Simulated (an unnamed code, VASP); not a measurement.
# SiO2 (Stishovite): VASP beside the unnamed code

One calculation is typed for both programs; each brings its own data sets. How far apart do they land? The cell is taken from a series of runs on this material, whose earlier steps may have relaxed, scaled, displaced or heated it; both programs get it as it stands.

Method: plane waves, with VASP 6.6.1 beside it; HSE06, in the unnamed code.

**1. The structure**

It takes space group P4_2/mnm (No. 136, tetragonal). Conventional cell: a = 4.177 Å, b = 4.177 Å, c = 2.665 Å, α = 90.00°, β = 90.00°, γ = 90.00°. Si has 6 O at 1.76 to 1.80 Å nearest. Nearest to O lie 3 Si at 1.76 to 1.80 Å. Farther neighbours and most contacts between anions are not listed.

**2. The unnamed code: single point, HSE06**

The unnamed code runs on its default PAW (the set named soft_2) files.

With cell and atoms fixed, the geometry can't cause a difference; cores, projectors, grids and the points listed under the comparison can.

input.yaml

```yaml
crystal:
  lattice:
    - [4.1773, 0.0, 0.0]
    - [0.0, 4.1773, 0.0]
    - [0.0, 0.0, 2.6652]
  atoms:
    - { symbol: Si, position: [0.5, 0.5, 0.5] }
    - { symbol: Si, position: [0.0, 0.0, 0.0] }
    - { symbol: O, position: [0.8054888669, 0.1945111331, 0.5] }
    - { symbol: O, position: [0.6945111331, 0.6945111331, 0.0] }
    - { symbol: O, position: [0.1945111331, 0.8054888669, 0.5] }
    - { symbol: O, position: [0.3054888669, 0.3054888669, 0.0] }
kpoints:
  mp_grid: { grid: [4, 4, 5] }
scf:
  occupations: { method: fixed }
hamiltonian:
  xc: hse06
output:
  efg: { quadrupole_moments_barn: { O: -0.02558 } }
```

On the command line:

```
$ dft run input.yaml --threads 4 --pin off --max-ram 8192MiB --backend cpu --events-out ev --progress --plain --runs-dir out
```

Numbers of over 12 decimals in the logs are rounded to 6 here.

What it wrote:

```text
Engine: dft, x86_64-unknown-linux-gnu
Pseudopotentials: kind: paw
Pseudopotential: Si, paw, valence charge 4, recommended cutoff 420 eV (normal), Si.paw
Pseudopotential: O, paw, valence charge 6, recommended cutoff 420 eV (normal), O.paw
Functional definition: HSE06
  parameter a = 0.25
  parameter omega = 0.11/bohr
  exchange = pbe_x - a*pbe_x_sr(omega) + a*exact_x_sr(omega)
  correlation = pbe_c
davidson cushion auto → on  (no smearing: the cushion is to keep the highest requested band from converging to the state above it; pin scf.eigensolver.cushion to override)
Crystal: 6 atoms, lattice volume = 46.507 Å³
Basis set: ecut = 420 eV, 913 PW (Γ)
Bands: 22, of which v1, the nominal top of the filled ones, is band 16 counted from 1 (15 counted from 0)
Symmetry: 16 space group operations
Space group: P42/mnm (ITA 136), of the structure as read, at distance tolerance 3.6e-5 Å
k-points: 18 of 80
Non-local potential: Si, projectors of the file, l = 0: 2, l = 1: 2, l = 2: 2
Non-local potential: O, projectors of the file, l = 0: 2, l = 1: 2, l = 2: 1
PAW form: soft (Blöchl's): semilocal exchange-correlation on the pseudo side does not see the compensation charge
PAW frozen core: Si, regenerated for the run's functional, and the local potential with it (the file was generated under x = pbe(κ = 0.804, μ = 0.219515), c = pbe(β = 0.066725))
PAW frozen core: O, regenerated for the run's functional, and the local potential with it (the file was generated under x = pbe(κ = 0.804, μ = 0.219515), c = pbe(β = 0.066725))
PAW one-centre angular grid: Si, 110 points (default); XC on 64 Gauss nodes
PAW one-centre angular grid: O, 110 points (default); XC on 96 Gauss nodes
Initial density: superposition of atomic densities (neutral atoms: chi_scale 0, normalization atom), corrected by the library's trained network
Initial wavefunctions: pseudopotential atomic-orbital guess
Functional: x = pbe(κ = 0.804, μ = 0.219515), c = pbe(β = 0.066725), warm-up for x = pbe(κ = 0.804, μ = 0.219515) + 0.25 (exact − pbe) at short range (hse, ω = 0.207870 Å⁻¹), c = pbe(β = 0.066725); HSE06 as pw.x's `hse` composes it (authors' and Libxc's form: `xc: wpbeh`)
SCF iter   1: F=—  HF=-3546.968570 eV  |F-HF|=—  |Δ(HF+E_count)|=         —  Δρ=3.39e-3  dr2=2.02e-3  ethr=1.77e-3  ⟨swp⟩=2.0  Hψ=2951  notcnv=0
preconditioner: auto → none  [insulator: Δε(μ)=5.643 eV  Ē_g=18.850 eV  n_scr=10 (ndim 8)  ℏωp=30.8 eV  f_vac=0.000]
SCF iter   2: F=-3546.968707 eV  HF=-3546.968629 eV  |F-HF|=7.82e-5  |Δ(HF+E_count)|=   5.93e-5  Δρ=1.48e-3  dr2=2.78e-4  ethr=6.31e-6  ⟨swp⟩=4.0  Hψ=1173  notcnv=0  defer=3
SCF 1 stopped early in 2 iterations: F = -3546.968707 eV  dr2 = 2.78e-4
  greatest PAW one-centre occupation: 0.861 electrons in one spin orbital (limit 2), on the O atom at site 5 (counted from 0), in its partial waves of l = 0
Initial density: handed on by an earlier stage of this run
Initial wavefunctions: those handed on with the density
Functional: x = pbe(κ = 0.804, μ = 0.219515) + 0.25 (exact − pbe) at short range (hse, ω = 0.207870 Å⁻¹), c = pbe(β = 0.066725); HSE06 as pw.x's `hse` composes it (authors' and Libxc's form: `xc: wpbeh`)
Exchange kernel: α = 0.2500, screened, ω = 0.2079 Å⁻¹, Wigner–Seitz truncation, v(0) = 1027.7115 eV·Å³, q-mesh 4×4×5, nearest image of the exchange supercell L = 13.33 Å, pair-density grid 30×30×18, without the augmentation charges, whose exchange is taken in its separable form by FFT convolution over the k-point mesh (the finest that the files' search goes to), smooth part of the exact exchange by density-matrix convolution
Frozen-core exchange: fock
SCF iter   1: F=—  HF=-3547.833573 eV  |F-HF|=—  |Δ(HF+E_count)|=         —  Δρ=9.18e-3  dr2=2.17e-2  ethr=8.69e-6  ⟨swp⟩=6.6  Hψ=1918  notcnv=0
preconditioner: auto → none  [insulator: Δε(μ)=7.750 eV  Ē_g=21.566 eV  n_scr=10 (ndim 8)  ℏωp=30.8 eV  f_vac=0.000]
SCF iter   2: F=—  HF=-3547.825045 eV  |F-HF|=—  |Δ(HF+E_count)|=   8.53e-3  Δρ=4.48e-3  dr2=3.95e-3  ethr=8.69e-6  ⟨swp⟩=3.9  Hψ=1243  notcnv=0
SCF iter   3: F=—  HF=-3547.833838 eV  |F-HF|=—  |Δ(HF+E_count)|=   8.79e-3  Δρ=1.57e-3  dr2=1.06e-3  ethr=8.69e-6  ⟨swp⟩=3.4  Hψ=1039  notcnv=0
iter 4 solved again at ethr=2.50e-7 eV; its pass at ethr=3.21e-6 eV (dr2=8.00e-5 eV) is discarded
SCF iter   4: F=—  HF=-3547.833520 eV  |F-HF|=—  |Δ(HF+E_count)|=   3.18e-4  Δρ=5.05e-4  dr2=1.17e-4  ethr=2.50e-7  ⟨swp⟩=2.2  Hψ=2058  notcnv=0
SCF iter   5: F=-3547.833490 eV  HF=-3547.833490 eV  |F-HF|=2.97e-7  |Δ(HF+E_count)|=   3.05e-5  Δρ=8.89e-5  dr2=9.44e-6  ethr=2.50e-7  ⟨swp⟩=3.0  Hψ=1000  notcnv=0
SCF 2 stopped early in 5 iterations: F = -3547.833490 eV  dr2 = 9.44e-6
  greatest PAW one-centre occupation: 0.864 electrons in one spin orbital (limit 2), on the O atom at site 4 (counted from 0), in its partial waves of l = 0
hybrid outer 1: dexx = +1.073e-2 eV, tail = 3.17e-5 eV
Exchange kernel: α = 0.2500, screened, ω = 0.2079 Å⁻¹, Wigner–Seitz truncation, v(0) = 1027.7115 eV·Å³, q-mesh 4×4×5, nearest image of the exchange supercell L = 13.33 Å, pair-density grid 30×30×18, without the augmentation charges, whose exchange is taken in its separable form by FFT convolution over the k-point mesh (the finest that the files' search goes to), smooth part of the exact exchange by density-matrix convolution
Frozen-core exchange: fock
SCF iter   1: F=—  HF=-3547.833599 eV  |F-HF|=—  |Δ(HF+E_count)|=         —  Δρ=1.34e-4  dr2=6.18e-6  ethr=4.96e-7  ⟨swp⟩=3.4  Hψ=954  notcnv=0
preconditioner: auto → none  [insulator: Δε(μ)=7.732 eV  Ē_g=21.548 eV  n_scr=10 (ndim 8)  ℏωp=30.8 eV  f_vac=0.000]
iter 2 solved again at ethr=3.74e-10 eV; its pass at ethr=1.88e-8 eV (dr2=1.20e-7 eV) is discarded
SCF iter   2: F=—  HF=-3547.833597 eV  |F-HF|=—  |Δ(HF+E_count)|=   1.87e-6  Δρ=2.34e-5  dr2=2.56e-7  ethr=3.74e-10  ⟨swp⟩=3.3  Hψ=2129  notcnv=0
SCF iter   3: F=—  HF=-3547.833598 eV  |F-HF|=—  |Δ(HF+E_count)|=   1.46e-6  Δρ=1.85e-5  dr2=1.05e-7  ethr=3.51e-10  ⟨swp⟩=5.3  Hψ=1416  notcnv=0  defer=2
SCF iter   4: F=-3547.833598 eV  HF=-3547.833598 eV  |F-HF|=2.51e-9  |Δ(HF+E_count)|=   3.51e-8  Δρ=3.45e-6  dr2=4.06e-9  ethr=3.17e-10  ⟨swp⟩=3.0  Hψ=1081  notcnv=0
SCF 3 converged in 4 iterations: F = -3547.833598 eV  dr2 = 4.06e-9
  greatest PAW one-centre occupation: 0.864 electrons in one spin orbital (limit 2), on the O atom at site 5 (counted from 0), in its partial waves of l = 0
hybrid outer 2: dexx = +1.627e-6 eV, tail = 1.41e-8 eV, Δε = 1.88e-3 eV (about 4.12e-5 eV left of the loop's levels)
hybrid SCF converged: 2 outer / 9 inner (+2 warm-up), last move |dexx| = 1.63e-6 eV, tail = 1.41e-8 eV
Stability not checked: this state was not tested for a lower state beside it, because the functional holds exact exchange (a hybrid, or Hartree-Fock), whose exchange loop this test does not read (fock_operator; see scf.lower_state_search)
Free energy (F): -3547.833598 eV
Frozen-core exchange: fock
Harris-Foulkes:  -3547.833598 eV  (|F-HF|=2.51e-9)
Internal energy: -3547.833598 eV  (E = F + TS)
E sigma→0 (E₀):  -3547.833598 eV
Fermi energy:    9.237542 eV
--- Per-component energies (eV) ---
  E_band       = 7.542840
  E_kinetic    = 819.531589
  E_local      = -1215.527652  (includes V_loc(G=0)·N_el)
  E_nonlocal   = 230.456919
  E_hartree    = 433.735332
  E_xc         = -331.713270
  E_vxc        = -383.279188  (∫ρ·V_xc dr)
  E_exx        = -92.827656  (= α·E_x^exact, valence–valence)
  E_paw        = -1650.718649  (= ΣΔE_a)
  E_vpaw       = -125.465868  (= ΣTr[D̂ρ^β])
  E_aug_tail   = 0.010043  (compensation charges beyond the density's cutoff)
  E_ewald      = -1740.555381
  E_core_change = -0.224872  (= ΣΔE_core)
  E_smearing   = -0.000000  (= −TS)
  E_closure    = 0.000000  (closes the sum)
  Σ components = -3547.833598   (vs F -3547.833598, Δ=0.00e0)
--- PAW observables at the nuclei: V_zz in 10²¹ V/m², potentials from the cell's mean, atoms counted from 1 ---
  atom   1  Si V_zz =    +1.803480   η = 0.6216   by run symmetry: allowed
            electrostatic potential = -1360.295692 V   contact ρ = none
  atom   2  Si V_zz =    +1.803480   η = 0.6216   by run symmetry: allowed
            electrostatic potential = -1360.295692 V   contact ρ = none
  atom   3  O  V_zz =   -11.309102   η = 0.1699   by run symmetry: allowed   C_q = +6.9949 MHz
            electrostatic potential = -626.136862 V   contact ρ = none
  atom   4  O  V_zz =   -11.309102   η = 0.1699   by run symmetry: allowed   C_q = +6.9949 MHz
            electrostatic potential = -626.136862 V   contact ρ = none
  atom   5  O  V_zz =   -11.309102   η = 0.1699   by run symmetry: allowed   C_q = +6.9949 MHz
            electrostatic potential = -626.136862 V   contact ρ = none
  atom   6  O  V_zz =   -11.309102   η = 0.1699   by run symmetry: allowed   C_q = +6.9949 MHz
            electrostatic potential = -626.136862 V   contact ρ = none
--- Band table (eV; the first three rows and the last of 18) ---
  k-point 0: bands = [... 12 lower, 6.8452, 8.3993, 8.3993, 9.2375, 16.9693, 17.9965]
  k-point 1: bands = [... 12 lower, 5.3053, 7.9609, 7.9609, 8.7018, 18.5177, 20.5820]
  k-point 2: bands = [... 12 lower, 4.8857, 6.7646, 6.7646, 7.0558, 19.8399, 21.6638]
  k-point 17: bands = [... 12 lower, 7.4798, 7.4798, 7.4945, 7.4945, 18.8018, 18.8018]
  guard bands above this table: 4 of the run's 22 bands. The solve was not asked for them (output.publish_guard_bands: true or output.eigenvalues: true publishes all)
```

It took 4.1 s on 4 threads of Intel Xeon Platinum 8375C at 2.90GHz (Ice Lake), shared host; peak memory 0.97 GiB.

**3. VASP: single point, HSE06**

The same cell, functional and mesh now go to VASP, with its own data sets.

Lines of VASP's logs that name or quote its potential files are left out.

The run reads the wave functions of an earlier VASP run, which isn't shown here.

INCAR

```
SYSTEM = SiO2
PREC = Accurate
ENCUT = 520
EDIFF = 1E-06
NELM = 100
ISMEAR = 0
SIGMA = 0.01
LREAL = .FALSE.
ALGO = Normal
LHFCALC = .TRUE.
AEXX = 0.25
GGA = PE
HFSCREEN = 0.208
LASPH = .TRUE.
NBANDS = 22
PRECFOCK = Fast
LORBIT = 11
LWAVE = .FALSE.
LCHARG = .FALSE.
KPAR = 8
ISIF = 2
```

POSCAR

```
SiO2
1.0
    4.1773000000      0.0000000000      0.0000000000
    0.0000000000      4.1773000000      0.0000000000
    0.0000000000      0.0000000000      2.6652000000
Si O
2 4
Direct
    0.5000000000      0.5000000000      0.5000000000
    0.0000000000      0.0000000000      0.0000000000
    0.8054888669      0.1945111331      0.5000000000
    0.6945111331      0.6945111331      0.0000000000
    0.1945111331      0.8054888669      0.5000000000
    0.3054888669      0.3054888669      0.0000000000
```

KPOINTS

```
Automatic mesh
0
Gamma
4 4 5
0 0 0
```

Potentials, in the order of the species: Si and O (PBE family, release 64).

On the command line:

```
$ mpirun -np 8 vasp_std
```

What it wrote:

```text
[banner, memory and clock lines left out]
running    8 mpi-ranks, on    1 nodes
 distrk:  each k-point on    1 cores,    8 groups
 distr:  one band on    1 cores,    1 groups

 POSCAR found type information on POSCAR SiO
 POSCAR found :  2 types and       6 ions
|                                                                             |
|           W    W    AA    RRRRR   N    N  II  N    N   GGGG   !!!           |
|           W    W   A  A   R    R  NN   N  II  NN   N  G    G  !!!           |
|           W    W  A    A  R    R  N N  N  II  N N  N  G       !!!           |
|           W WW W  AAAAAA  RRRRR   N  N N  II  N  N N  G  GGG   !            |
|           WW  WW  A    A  R   R   N   NN  II  N   NN  G    G                |
|           W    W  A    A  R    R  N    N  II  N    N   GGGG   !!!           |
|                                                                             |
|     For optimal performance we recommend to set                             |
|       NCORE = 2 up to number-of-cores-per-socket                            |
|     NCORE specifies how many cores store one orbital (NPAR=cpu/NCORE).      |
|     This setting can greatly improve the performance of VASP for DFT.       |
|     The default, NCORE=1 might be grossly inefficient on modern             |
|     multi-core architectures or massively parallel machines. Do your        |
|     Unfortunately you need to use the default for GW and RPA                |
|     calculations (for HF NCORE is supported but not extensively tested      |
|     yet).                                                                   |
|                                                                             |

 LDA part: xc-table for (Slater+PW92), standard interpolation
 found WAVECAR, reading the header
 POSCAR, INCAR and KPOINTS ok, starting setup
 FFT: planning ... GRIDC
 FFT: planning ... GRID_SOFT
 FFT: planning ... GRID
 reading WAVECAR
 the WAVECAR file was read successfully
 initial charge from wavefunction
 entering main loop
       N       E                     dE             d eps       ncg     rms          rms(c)
DAV:   1    -0.572890256205E+02   -0.57289E+02   -0.96291E-01   858   0.812E+00    0.396E+00
DAV:   2    -0.572947288496E+02   -0.57032E-02   -0.26938E-02   966   0.116E+00    0.299E+00
DAV:   3    -0.572918512272E+02    0.28776E-02   -0.19043E-03   966   0.291E-01    0.176E+00
DAV:   4    -0.572911340112E+02    0.71722E-03   -0.70099E-04   936   0.164E-01    0.987E-01
DAV:   5    -0.572909297665E+02    0.20424E-03   -0.12743E-04   954   0.819E-02    0.550E-01
DAV:   6    -0.572908646399E+02    0.65127E-04   -0.38894E-05   954   0.515E-02    0.309E-01
DAV:   7    -0.572908456678E+02    0.18972E-04   -0.11845E-05   966   0.298E-02    0.173E-01
DAV:   8    -0.572908401916E+02    0.54761E-05   -0.30723E-06   880   0.153E-02    0.973E-02
DAV:   9    -0.572908386601E+02    0.15315E-05   -0.91143E-07   636   0.847E-03    0.552E-02
DAV:  10    -0.572908382993E+02    0.36077E-06   -0.36437E-07   516   0.549E-03
   1 F= -.57290838E+02 E0= -.57290838E+02  d E =-.145948E-69
```

OUTCAR, selected parts (step 3):

```text
ion  position               nearest neighbor table
   1  0.500  0.500  0.500-   4 1.76   6 1.76   4 1.76   6 1.76   5 1.80   3 1.80
   2  0.000  0.000  0.000-   3 1.76   5 1.76   3 1.76   5 1.76   4 1.80   6 1.80
   3  0.805  0.195  0.500-   2 1.76   2 1.76   1 1.80
   4  0.695  0.695  0.000-   1 1.76   1 1.76   2 1.80
   5  0.195  0.805  0.500-   2 1.76   2 1.76   1 1.80
   6  0.305  0.305  0.000-   1 1.76   1 1.76   2 1.80

  LATTYP: Found a simple tetragonal cell.
 ALAT       =     4.1773000000
 C/A-ratio  =     0.6380197735

 Subroutine GETGRP returns: Found 16 space group operations
 (whereof  8 operations were pure point group operations)

The static configuration has the point symmetry D_2h.
 The point group associated with its full space group is D_4h.

 Found     18 irreducible k-points:

   k-points           NKPTS =     18   k-points in BZ     NKDIM =     80   number of bands    NBANDS=     22

   dimension x,y,z NGX =    32 NGY =   32 NGZ =   20
   dimension x,y,z NGXF=    64 NGYF=   64 NGZF=   40

   ENCUT  =  520.0 eV  38.22 Ry    6.18 a.u.   7.77  7.77  4.96*2*pi/ulx,y,z

   NELECT =      32.0000    total number of electrons

 k-points in reciprocal lattice and weights: Automatic mesh
   0.00000000  0.00000000  0.00000000       0.013
   0.25000000  0.00000000  0.00000000       0.050
   0.50000000  0.00000000  0.00000000       0.025
   0.25000000  0.25000000  0.00000000       0.050
   0.50000000  0.25000000  0.00000000       0.050
   0.50000000  0.50000000  0.00000000       0.013
   0.00000000  0.00000000  0.20000000       0.025
   0.25000000  0.00000000  0.20000000       0.100
   0.50000000  0.00000000  0.20000000       0.050
[...]
0.50000000  0.25000000  0.40000000       0.100
   0.50000000  0.50000000  0.40000000       0.025

  exchange ACFDT corr.  =         0.00000000  see jH, gK, PRB 81, 115126

 average (electrostatic) potential at core
       1 -77.6734       2 -77.6734       3 -60.6183       4 -60.6183       5 -60.6183
       6 -60.6183

 E-fermi :   6.9991

 k-point     1 :       0.0000    0.0000    0.0000
  band No.  band energies     occupation
    ...
     12       3.7930      2.00000
     13       4.4759      2.00000
     14       6.0427      2.00000
     15       6.0427      2.00000
     16       6.8762      2.00000
     17      14.5907      0.00000
     18      15.6332      0.00000
     19      17.4813      0.00000
     20      17.4813      0.00000
     21      20.0240      0.00000
    ...

 k-point     2 :       0.2500    0.0000    0.0000
  band No.  band energies     occupation
    ...
     12       3.9415      2.00000
     13       4.5138      2.00000
     14       4.7655      2.00000
     15       5.9235      2.00000
     16       6.4027      2.00000
     17      15.5054      0.00000
     18      16.1987      0.00000
     19      17.6737      0.00000
     20      17.6926      0.00000
     21      20.6984      0.00000
    ...

 k-point     3 :       0.5000    0.0000    0.0000
  band No.  band energies     occupation
    ...
     12       2.8205      2.00000
     13       4.2792      2.00000
     14       4.2792      2.00000
     15       5.7944      2.00000
     16       5.7944      2.00000
     17      16.8274      0.00000
     18      16.8274      0.00000
     19      18.0955      0.00000
     20      18.0955      0.00000
     21      20.1498      0.00000
    ...

  Total       -0.2043073     -0.2043073     -0.1095475      0.0000000      0.0000000      0.0000000
  in kB       -7.0383896     -7.0383896     -3.7739120      0.0000000      0.0000000      0.0000000
  external PRESSURE =      -5.9502304 kB  Pullay stress =       0.0000000 kB

  energy-cutoff  :      520.00
  volume of cell :       46.51
      direct lattice vectors                 reciprocal lattice vectors
     4.177300000  0.000000000  0.000000000     0.239389079  0.000000000  0.000000000
     0.000000000  4.177300000  0.000000000     0.000000000  0.239389079  0.000000000
     0.000000000  0.000000000  2.665200000     0.000000000  0.000000000  0.375206363

 POSITION                                       TOTAL-FORCE (eV/Angst)
 -----------------------------------------------------------------------------------
      2.08865      2.08865      1.33260         0.000000      0.000000      0.000000
      0.00000      0.00000      0.00000         0.000000      0.000000      0.000000
      3.36477      0.81253      1.33260         0.090266     -0.090266      0.000000
      2.90118      2.90118      0.00000        -0.090266     -0.090266      0.000000
      0.81253      3.36477      1.33260        -0.090266      0.090266      0.000000
      1.27612      1.27612      0.00000         0.090266      0.090266      0.000000
 -----------------------------------------------------------------------------------
    total drift:                                0.000000     -0.000000      0.000000

  FREE ENERGIE OF THE ION-ELECTRON SYSTEM (eV)
  ---------------------------------------------------
  free  energy   TOTEN  =       -57.2908382993 eV

  energy  without entropy=      -57.2908382993  energy(sigma->0) =      -57.29083830

 total charge
# of ion       s       p       d       tot
------------------------------------------
    1        0.587   0.879   0.000   1.466
    2        0.587   0.879   0.000   1.466
    3        1.556   3.719   0.000   5.275
    4        1.556   3.719   0.000   5.275
    5        1.556   3.719   0.000   5.275
    6        1.556   3.719   0.000   5.275
--------------------------------------------------
tot          7.396  16.634   0.000  24.030

[... 3 further parts left out ...]
```

The run ends at a pressure of -0.60 GPa, with forces up to 0.13 eV/Å.

**4. Side by side**

Known differences besides the potentials themselves: exact exchange at q = 0 is treated differently, which shows on coarse meshes; VASP keeps PBE cores, the unnamed code makes them for the functional; fixed occupations in the unnamed code, narrow Gaussian smearing in VASP; the cutoff is 420 eV in the unnamed code and 520 eV in VASP; VASP takes a coarser grid for exact exchange (PRECFOCK = Fast). Total energies have different zeros and are not compared.

Compared:

| quantity | unnamed code | VASP | difference |
| --- | --- | --- | --- |
| gap on the k mesh (eV) | 7.732 | 7.715 | +0.017 |

A gap on the mesh is an upper bound, since the band edges may lie between its points.

**5. Summary of results**

| Item | Value |
| --- | --- |
| difference in gap on the k mesh (single point, HSE06) | 0.017 eV |

**Reading.** The difference in gap on the k mesh is 0.017 eV (single point, HSE06), within the 0.08 eV picked in this series as the mark of a large difference. How closely two codes agree says nothing of how well the functional describes the real material.

[Lines on the potential files, build, host, timing and source positions are cut from VASP's logs without a mark.]

[Logs are printed without paths, hosts, clocks, repeated set-up lines and the standing remarks that a program may print on its own settings, such as how far it seeks lower states.]

[Hosts, paths, dates, database ids (printed as entryN), source tags and the programs' standing remarks are cut or masked in the printed files.]

[VASP runs that did not converge can be left out without a line of their own.]
